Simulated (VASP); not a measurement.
# ZnGa3 (Pm-3m) in VASP: a series of runs, part 2 of 2

VASP 6.6.1.

## 5. Single point, PBEsol

Contents of INCAR:

```
SYSTEM = ZnGa3
PREC = Accurate
ENCUT = 520
EDIFF = 1E-6
ISMEAR = 1
SIGMA = 0.05
LREAL = .False.
LASPH = .True.
NELM = 60
ALGO = Normal
ISIF = 2
LWAVE = .False.
LCHARG = .True.
GGA = PS
LELF = .True.
LVHAR = .True.
NBANDS = 34
```

Contents of KPOINTS:

```
Automatic mesh
0
Gamma
  5 5 5
  0 0 0
```

Contents of POSCAR:

```
ZnGa3
1.0
    4.0708620000      0.0000000000      0.0000000000
    0.0000000000      4.0708620000      0.0000000000
    0.0000000000      0.0000000000      4.0708620000
Zn Ga
1 3
Direct
    0.0000000000      0.0000000000      0.0000000000
    0.0000000000      0.5000000000      0.5000000000
    0.5000000000      0.0000000000      0.5000000000
    0.5000000000      0.5000000000      0.0000000000
```

Potentials or basis: VASP PAW PBE potentials, release 64 (Zn, Ga_d).

The run is started by

```sh
$ cat potpaw_PBE.64/Zn/POTCAR potpaw_PBE.64/Ga_d/POTCAR > POTCAR
$ mpirun -np 1 vasp_std > vasp.out
```

OUTCAR:

```text
SYSTEM = ZnGa3
   PREC = Accurate
   ENCUT = 520
   EDIFF = 1E-6
   ISMEAR = 1
   LREAL = .False.
   LASPH = .True.
   NELM = 60
   ISIF = 2
   GGA = PS

 ion  position               nearest neighbor table
   1  0.000  0.000  0.000-   2 2.88   3 2.88   4 2.88   2 2.88   3 2.88   2 2.88   4 2.88   2 2.88
                             3 2.88   4 2.88   3 2.88   4 2.88
   2  0.000  0.500  0.500-   1 2.88   3 2.88   4 2.88   1 2.88   4 2.88   1 2.88   3 2.88   1 2.88
                             3 2.88   4 2.88   4 2.88   3 2.88
   3  0.500  0.000  0.500-   1 2.88   2 2.88   4 2.88   1 2.88   4 2.88   2 2.88   4 2.88   4 2.88
                             1 2.88   2 2.88   1 2.88   2 2.88
   4  0.500  0.500  0.000-   1 2.88   2 2.88   3 2.88   2 2.88   3 2.88   1 2.88   3 2.88   3 2.88
                             1 2.88   2 2.88   2 2.88   1 2.88

  LATTYP: Found a simple cubic cell.
 ALAT       =     4.0708620000

  Lattice vectors:

 A1 = (   4.0708620000,   0.0000000000,   0.0000000000)
 A2 = (   0.0000000000,   4.0708620000,   0.0000000000)
 A3 = (   0.0000000000,   0.0000000000,   4.0708620000)

Analysis of symmetry for initial positions (statically):
=====================================================================
 Subroutine PRICEL returns:
 Original cell was already a primitive cell.
[... 164 lines left out ...]
 fundamental gap:      0.1557381420
 Fermi energy:         5.2488250415

 k-point     1 :       0.0000    0.0000    0.0000
  band No.  band energies     occupation
      1      -9.6770      2.00000
      2      -9.6487      2.00000
      3      -9.6487      2.00000
      4      -9.6487      2.00000
      5      -9.5258      2.00000
      6      -9.5258      2.00000
[... 359 lines left out ...]
     33      15.8113      0.00000
     34      15.8113      0.00000

------------------------ aborting loop because EDIFF is reached ----------------------------------------

  FORCE on cell =-STRESS in cart. coord.  units (eV):
  Direction    XX          YY          ZZ          XY          YZ          ZX
  --------------------------------------------------------------------------------------
  -------------------------------------------------------------------------------------
  Total       -0.2038785     -0.2038785     -0.2038785      0.0000000     -0.0000000      0.0000000
  in kB       -4.8419777     -4.8419777     -4.8419777      0.0000000     -0.0000000      0.0000000
  external PRESSURE =      -4.8419777 kB  Pullay stress =       0.0000000 kB

 VOLUME and BASIS-vectors are now :
 -----------------------------------------------------------------------------
  energy-cutoff  :      520.00
  volume of cell :       67.46
      direct lattice vectors                 reciprocal lattice vectors
     4.070862000  0.000000000  0.000000000     0.245648219  0.000000000  0.000000000
     0.000000000  4.070862000  0.000000000     0.000000000  0.245648219  0.000000000
     0.000000000  0.000000000  4.070862000     0.000000000  0.000000000  0.245648219

 POSITION                                       TOTAL-FORCE (eV/Angst)
 -----------------------------------------------------------------------------------
      0.00000      0.00000      0.00000         0.000000      0.000000      0.000000
      0.00000      2.03543      2.03543         0.000000      0.000000      0.000000
      2.03543      0.00000      2.03543         0.000000      0.000000      0.000000
      2.03543      2.03543      0.00000         0.000000      0.000000      0.000000
 -----------------------------------------------------------------------------------
    total drift:                                0.000000      0.000000     -0.000000

  FREE ENERGIE OF THE ION-ELECTRON SYSTEM (eV)
  ---------------------------------------------------
  free  energy   TOTEN  =       -11.4781189958 eV

  energy  without entropy=      -11.4773785876  energy(sigma->0) =      -11.47787219
```

stdout:

```text
POSCAR found type information on POSCAR ZnGa
 POSCAR found :  2 types and       4 ions
 scaLAPACK will be used
 -----------------------------------------------------------------------------
|                                                                             |
|                                                                             |
|     You enforced a specific xc type in the INCAR file but a different       |
|     I HOPE YOU KNOW WHAT YOU ARE DOING!                                     |
|                                                                             |
 -----------------------------------------------------------------------------

 LDA part: xc-table for (Slater+PW92), standard interpolation
 POSCAR, INCAR and KPOINTS ok, starting setup
 FFT: planning ... GRIDC
 FFT: planning ... GRID_SOFT
 FFT: planning ... GRID
 WAVECAR not read
 entering main loop
```

Run time: 35 s. Hardware: 1 thread of Intel Xeon 8259CL, shared host; peak memory 0.17 GiB.

What came out:

```
Free energy            : -11.4781 eV
Pressure               : -0.5 GPa
Band gap on the k mesh : zero (an odd number of electrons rules out a gap without spin polarisation)
```

Caveat: the PAW data sets were made with another functional, which shifts forces and pressure a little.

## 6. Single point, PBEsol

Contents of INCAR:

```
SYSTEM = ZnGa3
PREC = Accurate ; ENCUT = 520
EDIFF = 1E-6 ; ISMEAR = 1
SIGMA = 0.025 ; LREAL = .False.
LASPH = .True. ; NELM = 60
ALGO = Normal ; ISIF = 2
LWAVE = .False. ; LCHARG = .True.
GGA = PS ; LELF = .True.
LVHAR = .True. ; NBANDS = 34
```

Contents of KPOINTS:

```
regular mesh
0
Gamma
  5 5 5
  0 0 0
```

POSCAR is that of step 5.

Potentials or basis: VASP PAW PBE potentials, release 64 (Zn, Ga_d).

The run is started by

```sh
$ cat potpaw_PBE.64/Zn/POTCAR potpaw_PBE.64/Ga_d/POTCAR > POTCAR
$ mpirun -np 1 vasp_std > vasp.out
```

Run time: 29 s. Hardware: 1 thread of Intel Xeon 8259CL, shared host; peak memory 0.18 GiB.

The run converged. Its results:

* Free energy: -11.4777 eV
* Pressure: -0.5 GPa
* Band gap on the k mesh: zero (an odd number of electrons rules out a gap without spin polarisation)

Levels at points of the mesh, in eV from the Fermi level:
```csv
k point,band 23,band 24,band 25,band 26,band 27,band 28
"(0.00, 0.00, 0.00)",-2.31,-2.31,-1.55,-1.55,-0.18,5.65
```

Caveat: the PAW data sets were made with another functional, which shifts forces and pressure a little.

## 7. Overview

```tsv
smearing	gap on the mesh (eV)	pressure (GPa)
methfessel-paxton 0.25 eV	none	-0.3
methfessel-paxton 0.15 eV	none	-0.4
methfessel-paxton 0.1 eV	none	-0.5
methfessel-paxton 0.05 eV	none	-0.5
methfessel-paxton 0.025 eV	none	-0.5
```

Alike in all rows: task single point; level PBEsol; potentials or basis VASP PAW PBE potentials, release 64 (Zn, Ga_d); no spin polarisation; cell as given; k mesh 5 × 5 × 5; cutoff (eV) 520.

Caveats: the PAW data sets were made with another functional, which shifts forces and pressure a little; so wide a smearing shifts energies and pressures (at least some runs).

Total energies depend on the potentials used, so only differences within one code and one set of settings carry meaning.

The gap in the log of VASP goes by the Fermi energy; the results here count the filled bands.